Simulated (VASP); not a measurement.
# Ta2O5 (P1) in VASP: further runs

The runs below take Ta2O5 through single point, with PBEsol.

Program: VASP 6.6.1. These are calculated values, not measurements. Logs are shortened: lines on timing, memory, paths and dates and some standing lists are left out, and cuts for length are marked.

**1. The cell of the first run**

The typed cell holds 7 atoms: a = 3.901 Å, b = 3.901 Å, c = 5.749 Å, α = 110.49°, β = 110.49°, γ = 81.18°.

**2. Single point, PBEsol (atom 5 (O) moved -0.067 Å towards its neighbour atom 1 (Ta) at 2.147 Å)**

INCAR reads:

```
PREC = Accurate ; ENCUT = 520
EDIFF = 1E-6 ; ISMEAR = 0
SIGMA = 0.05 ; LREAL = False
LASPH = True ; NELM = 80
ALGO = Normal ; ISIF = 2
LWAVE = False ; LCHARG = False
GGA = PS ; NBANDS = 35
```

KPOINTS reads:

```
regular mesh
0
Gamma
  8 8 6
```

POSCAR reads:

```
Ta2O5
1.0
    2.9621467559     -2.5380406594      0.0166874682
    2.9621467559      2.5380406594      0.0166874682
   -2.6788125954      0.0000000000      5.0872750641
Ta O
2 5
Direct
    0.2312115468      0.1509661098      0.2922341406
    0.8490338902      0.7687884532      0.7077658594
    0.6331897694      0.2241584648      0.6514832749
    0.2412721201      0.1119475761      0.9563142977
    0.2736774835      0.7455199816      0.5064558653
    0.8880524239      0.7587278799      0.0436857023
    0.7758415352      0.3668102306      0.3485167251
```

Potentials or basis: VASP PAW PBE potentials, release 64 (Ta_pv, O).

The run is started by

```bash
$ cat potpaw_PBE.64/Ta_pv/POTCAR potpaw_PBE.64/O/POTCAR > POTCAR
$ mpirun -np 1 vasp_std > vasp.out
```

OUTCAR:

```text
PREC = Accurate
   ENCUT = 520
   EDIFF = 1E-6
   ISMEAR = 0
   LREAL = False
   LASPH = True
   NELM = 80
   ISIF = 2
   GGA = PS

 ion  position               nearest neighbor table
   1  0.231  0.151  0.292-   4 1.90   7 1.93   6 1.98   3 2.06   5 2.21   5 2.28   7 2.28   2 3.07
                             2 3.32   2 3.33   2 3.33
   2  0.849  0.769  0.708-   6 1.90   3 1.93   4 1.98   7 2.06   5 2.13   3 2.28   5 2.31   1 3.07
                             1 3.32   1 3.33   1 3.33
   3  0.633  0.224  0.651-   2 1.93   1 2.06   2 2.28
   4  0.241  0.112  0.956-   1 1.90   2 1.98
   5  0.274  0.746  0.506-   2 2.13   1 2.21   1 2.28   2 2.31
   6  0.888  0.759  0.044-   2 1.90   1 1.98
   7  0.776  0.367  0.349-   1 1.93   2 2.06   1 2.28

  LATTYP: Found a base centered monoclinic cell.
 ALAT       =     5.9243875211
 B/A-ratio  =     0.8568111557
 C/A-ratio  =     0.9704749920
 COS(beta)  =    -0.4609313626

  Lattice vectors:

 A1 = (   2.9621467559,  -2.5380406594,   0.0166874682)
 A2 = (   2.9621467559,   2.5380406594,   0.0166874682)
 A3 = (  -2.6788125954,   0.0000000000,   5.0872750641)

Analysis of symmetry for initial positions (statically):
=====================================================================
 Subroutine PRICEL returns:
 Original cell was already a primitive cell.

 Routine SETGRP: Setting up the symmetry group for a
 base centered monoclinic supercell.

 Subroutine GETGRP returns: Found  1 space group operations
 (whereof  1 operations were pure point group operations)
 out of a pool of  4 trial point group operations.

The static configuration has the point symmetry C_1 .

Analysis of symmetry for dynamics (positions and initial velocities):
=====================================================================
 Subroutine PRICEL returns:
 Original cell was already a primitive cell.

 Routine SETGRP: Setting up the symmetry group for a
 base centered monoclinic supercell.

 Subroutine GETGRP returns: Found  1 space group operations
 (whereof  1 operations were pure point group operations)
 out of a pool of  4 trial point group operations.

The dynamic configuration has the point symmetry C_1 .

 Subroutine INISYM returns: Found  1 space group operations
 (whereof  1 operations are pure point group operations),
 and found     1 'primitive' translations

----------------------------------------------------------------------------------------

                                     Primitive cell

  volume of cell :      76.7197

  direct lattice vectors                    reciprocal lattice vectors
     2.962146756 -2.538040659  0.016687468     0.168297248 -0.197002360  0.088620486
     2.962146756  2.538040659  0.016687468     0.168297248  0.197002360  0.088620486
    -2.678812595  0.000000000  5.087275064    -0.001104110  0.000000000  0.195987495

  length of vectors
     3.900800208  3.900800208  5.749469932     0.273838427  0.273838427  0.195990605

  position of ions in fractional coordinates (direct lattice)
     0.231211547  0.150966110  0.292234141
     0.849033890  0.768788453  0.707765859
     0.633189769  0.224158465  0.651483275
     0.241272120  0.111947576  0.956314298
     0.273677484  0.745519982  0.506455865
     0.888052424  0.758727880  0.043685702
     0.775841535  0.366810231  0.348516725

  ion indices of the primitive-cell ions
   primitive index   ion index
                 1           1
                 2           2
                 3           3
                 4           4
                 5           5
                 6           6
                 7           7

----------------------------------------------------------------------------------------

 KPOINTS: regular mesh

Automatic generation of k-mesh.
 Grid dimensions read from file:
 generate k-points for:    8    8    6

 Generating k-lattice:

  Cartesian coordinates                     Fractional coordinates (reciprocal lattice)
     0.021037156 -0.024625295  0.011077561     0.125000000  0.000000000 -0.000000000
     0.021037156  0.024625295  0.011077561     0.000000000  0.125000000 -0.000000000
    -0.000184018  0.000000000  0.032664583     0.000000000  0.000000000  0.166666667

  Length of vectors
     0.034229803  0.034229803  0.032665101

  Shift w.r.t. Gamma in fractional coordinates (k-lattice)
     0.000000000  0.000000000  0.000000000

 Subroutine IBZKPT returns following result:
 ===========================================

 Found    196 irreducible k-points:

 Following reciprocal coordinates:
            Coordinates               Weight
  0.000000  0.000000  0.000000      1.000000
  0.125000  0.000000  0.000000      2.000000
 -0.000000 -0.125000  0.000000      2.000000
  0.250000  0.000000  0.000000      2.000000
 -0.000000 -0.250000  0.000000      2.000000
  0.375000  0.000000  0.000000      2.000000
[... 16 lines left out ...]
  0.375000  0.250000 -0.000000      2.000000
 -0.250000 -0.375000  0.000000      2.000000
 [... further k-points ...]
   k-points           NKPTS =    196   k-points in BZ     NKDIM =    196   number of bands    NBANDS=     35
   number of dos      NEDOS =    301   number of ions     NIONS =      7
   total plane-waves  NPLWV =  43200
   dimension x,y,z NGX =    30 NGY =   30 NGZ =   48
   dimension x,y,z NGXF=    60 NGYF=   60 NGZF=   96
   ions per type =               2   5
   NGX,Y,Z   is equivalent  to a cutoff of  12.79, 12.79, 13.88 a.u.
   NGXF,Y,Z  is equivalent  to a cutoff of  25.57, 25.57, 27.76 a.u.
 SYSTEM =  unknown system
   PREC   = accura    normal or accurate (medium, high low for compatibility)
   ISTART =      0    job   : 0-new  1-cont  2-samecut
   ICHARG =      2    charge: 1-file 2-atom 10-const
   ISPIN  =      1    spin polarized calculation?
   LNONCOLLINEAR =      F non collinear calculations
   LSORBIT =      F    spin-orbit coupling
   LASPH  =      T    aspherical Exc in radial PAW
   ENCUT  =  520.0 eV  38.22 Ry    6.18 a.u.   7.25  7.25 10.69*2*pi/ulx,y,z
   NELM   =     80;   NELMIN=  2; NELMDL= -5     # of ELM steps
   EDIFF  = 0.1E-05   stopping-criterion for ELM
   LREAL  =      F    real-space projection
   EDIFFG = 0.1E-04   stopping-criterion for IOM
   NSW    =      0    number of steps for IOM
   IBRION =     -1    ionic relax: 0-MD 1-quasi-New 2-CG
   NFREE  =      0    steps in history (QN), initial steepest desc. (CG)
   ISIF   =      2    stress and relaxation
   ISYM   =      2    0-nonsym 1-usesym 2-fastsym
   POTIM  = 0.5000    time-step for ionic-motion
   TEBEG  =    0.0;   TEEND  =   0.0 temperature during run
   PSTRESS=    0.0 pullay stress
   NELECT =      52.0000    total number of electrons
   NUPDOWN=      -1.0000    fix difference up-down
   EMIN   =  10.00;   EMAX   =-10.00  energy-range for DOS
   EFERMI =   0.00;   METHOD = LEGACY
   ISMEAR =     0;   SIGMA  =   0.05  broadening in eV -4-tet -1-fermi 0-gaus
   EFERMI_NEDOS =   21; number of points for ismear=-14 and -15
   IALGO  =     38    algorithm
   IMIX   =      4    mixing-type and parameters
     AMIX     =   0.40;   BMIX     =  1.00
     AMIX_MAG =   1.60;   BMIX_MAG =  1.00
  volume/ion in A,a.u.               =      10.96        73.96
  Fermi-wavevector in a.u.,A,eV,Ry     =   1.438049  2.717519 28.136643  2.067985
  Thomas-Fermi vector in A             =   2.557059
   LORBIT       =      0    0 simple, 1 ext, 2 COOP (PROOUT), +10 PAW based schemes
   GGA     = PS    functional components
   LHFCALC =     F    Hartree Fock is set to
   AEXX    =    0.0000 exact exchange contribution
   IVDW    =     0    specifies the selected vdW correction
   LEPSILON=     F    determine dielectric tensor
   LRPA    =     F    only Hartree local field effects (RPA)
 non-spin polarized calculation
 Gauss-broadening in eV      SIGMA  =   0.05
  energy-cutoff  :      520.00
  volume of cell :       76.72
 maximum number of plane-waves:      2084
 NGX is ok and might be reduce to    30
   NGX = 15   NGY = 15   NGZ = 21

 number of electron      52.0000008 magnetization

 Free energy of the ion-electron system (eV)
  ---------------------------------------------------
  ext. energy  EPLUGINS =         0.00000000
  ---------------------------------------------------
  free energy    TOTEN  =       -68.57522165 eV

  energy without entropy =      -68.57522165  energy(sigma->0) =      -68.57522165

 E-fermi :   3.6775     XC(G=0): -11.7930

 val. band max:        3.3499215377   @ k =   0.0000   0.0000   0.0000
 cond. band min:       5.6639748057   @ k =   0.5000   0.0000   0.0000
 fundamental gap:      2.3140532680
 Fermi energy:         3.6774957677

 k-point     1 :       0.0000    0.0000    0.0000
  band No.  band energies     occupation
      1     -31.6336      2.00000
      2     -31.4649      2.00000
      3     -31.3231      2.00000
      4     -31.2758      2.00000
      5     -31.2291      2.00000
      6     -31.0730      2.00000
[... 27 lines left out ...]
     34       9.7783      0.00000
     35      10.8982      0.00000

 k-point     2 :       0.1250    0.0000    0.0000
  band No.  band energies     occupation
      1     -31.6243      2.00000
      2     -31.4674      2.00000
      3     -31.3300      2.00000
      4     -31.2819      2.00000
      5     -31.2282      2.00000
      6     -31.0851      2.00000
[... 27 lines left out ...]
     34       9.8974      0.00000
     35      10.6436      0.00000

 k-point     3 :      -0.0000   -0.1250    0.0000
  band No.  band energies     occupation
      1     -31.6241      2.00000
      2     -31.4676      2.00000
      3     -31.3285      2.00000
      4     -31.2828      2.00000
      5     -31.2280      2.00000
      6     -31.0853      2.00000
[... 27 lines left out ...]
     34       9.8727      0.00000
     35      10.6820      0.00000

 k-point     4 :       0.2500    0.0000    0.0000
  band No.  band energies     occupation
      1     -31.6017      2.00000
      2     -31.4707      2.00000
      3     -31.3475      2.00000
      4     -31.2997      2.00000
      5     -31.2235      2.00000
      6     -31.1156      2.00000
[... 27 lines left out ...]
     34      10.0291      0.00000
     35      10.5397      0.00000

 k-point     5 :      -0.0000   -0.2500    0.0000
  band No.  band energies     occupation
      1     -31.6004      2.00000
      2     -31.4727      2.00000
      3     -31.3421      2.00000
      4     -31.3019      2.00000
      5     -31.2228      2.00000
      6     -31.1168      2.00000
[... 638 lines left out ...]
 k-point    22 :       0.2500    0.2500    0.0000
  band No.  band energies     occupation
      1     -31.5413      2.00000
      2     -31.5069      2.00000
      3     -31.3374      2.00000
      4     -31.3257      2.00000
      5     -31.2270      2.00000
      6     -31.1749      2.00000
[... 27 lines left out ...]
     34       9.8164      0.00000
     35      10.2696      0.00000

 k-point    23 :       0.3750    0.2500   -0.0000
  band No.  band energies     occupation
      1     -31.5548      2.00000
      2     -31.4925      2.00000
      3     -31.3663      2.00000
      4     -31.3253      2.00000
      5     -31.2594      2.00000
      6     -31.1526      2.00000
[... 27 lines left out ...]
     34       9.7885      0.00000
     35      10.4113      0.00000

 k-point    24 :      -0.2500   -0.3750    0.0000
  band No.  band energies     occupation
      1     -31.5499      2.00000
      2     -31.4996      2.00000
      3     -31.3598      2.00000
      4     -31.3273      2.00000
      5     -31.2594      2.00000
      6     -31.1536      2.00000
[... 27 lines left out ...]
     34       9.7654      0.00000
     35      10.4260      0.00000

 [... further k-points ...]
[... 5 lines left out ...]
  --------------------------------------------------------------------------------------
  -------------------------------------------------------------------------------------
  Total        0.5226928     -0.2446224      1.0875320      0.0174763      0.2926458      0.0516800
  in kB       10.9156679     -5.1085783     22.7115006      0.3649668      6.1114756      1.0792602
  external PRESSURE =       9.5061967 kB  Pullay stress =       0.0000000 kB

 VOLUME and BASIS-vectors are now :
 -----------------------------------------------------------------------------
  energy-cutoff  :      520.00
  volume of cell :       76.72
      direct lattice vectors                 reciprocal lattice vectors
     2.962146756 -2.538040659  0.016687468     0.168297248 -0.197002360  0.088620486
     2.962146756  2.538040659  0.016687468     0.168297248  0.197002360  0.088620486
    -2.678812595  0.000000000  5.087275064    -0.001104110  0.000000000  0.195987495

 POSITION                                       TOTAL-FORCE (eV/Angst)
 -----------------------------------------------------------------------------------
      0.34923     -0.20367      1.49305         0.041937      0.179574      0.258641
      2.89626     -0.20367      3.62760         0.038641     -0.004485     -0.118078
      0.79439     -1.03814      3.32858         0.517118      0.318235      0.079669
     -1.51550     -0.32823      4.87093         0.112466      0.015855      0.040394
      1.66231      1.19756      2.59349        -0.722343     -0.514617     -0.527957
      4.76098     -0.32823      0.24972        -0.125530     -0.076513      0.227601
      2.45109     -1.03814      1.79207         0.137711      0.081951      0.039730
 -----------------------------------------------------------------------------------
    total drift:                               -0.000100     -0.001063     -0.000088

  FREE ENERGIE OF THE ION-ELECTRON SYSTEM (eV)
  ---------------------------------------------------
  free  energy   TOTEN  =       -68.5752216524 eV

  energy  without entropy=      -68.5752216524  energy(sigma->0) =      -68.57522165
```

Wall time 5.6 min (1 thread of AMD EPYC 9R14 (Zen 4), shared host); peak memory 0.46 GiB.

What came out:

```
Free energy            : -68.5752 eV
Pressure               : 1.0 GPa
Largest force          : 1.032 eV/Å
Band gap on the k mesh : 2.31 eV (least direct gap 2.86 eV)
```

Forces in eV/Å, atoms in the order of the input:
```
Ta   0.042  0.180  0.259
Ta   0.039 -0.004 -0.118
O    0.517  0.318  0.080
O    0.112  0.016  0.040
O   -0.722 -0.515 -0.528
O   -0.126 -0.077  0.228
O    0.138  0.082  0.040
```

Stress tensor (GPa, compression positive):
```
 1.09  0.04  0.11
 0.04 -0.51  0.61
 0.11  0.61  2.27
```

Levels at points of the mesh, in eV from the valence-band top:
```tsv
k point	band 23	band 24	band 25	band 26	band 27	band 28	band 29	band 30
(0.00, 0.00, 0.00)	-1.87	-1.55	-1.06	0.00	3.42	3.80	4.00	4.40
(0.50, 0.00, 0.00)	-1.60	-0.95	-0.83	-0.61	2.31	3.74	4.19	4.54
(0.00, 0.50, 0.00)	-1.64	-1.01	-0.81	-0.57	2.34	3.81	4.09	4.60
(0.50, 0.50, 0.00)	-1.45	-1.07	-0.30	-0.15	2.71	2.96	3.95	4.70
(0.00, 0.00, 0.50)	-2.01	-1.16	-0.82	-0.74	3.93	3.97	4.07	4.77
(0.50, 0.00, 0.50)	-1.62	-1.26	-1.08	-0.56	3.22	3.68	4.13	4.68
(0.00, 0.50, 0.50)	-1.64	-1.31	-1.14	-0.55	3.31	3.62	4.12	4.87
(0.50, 0.50, 0.50)	-1.84	-0.94	-0.60	-0.11	2.76	3.26	3.55	4.44
```

Caveat: the cell differs from its parent crystal (atom 5 (O) moved -0.067 Å towards its neighbour atom 1 (Ta) at 2.147 Å); the PAW data sets were made with another functional, which shifts forces and pressure a little; spin-orbit coupling is left out, which moves the levels of the heavy elements. A k mesh can miss the band edges.

(Part 1 of 2 ends here.)
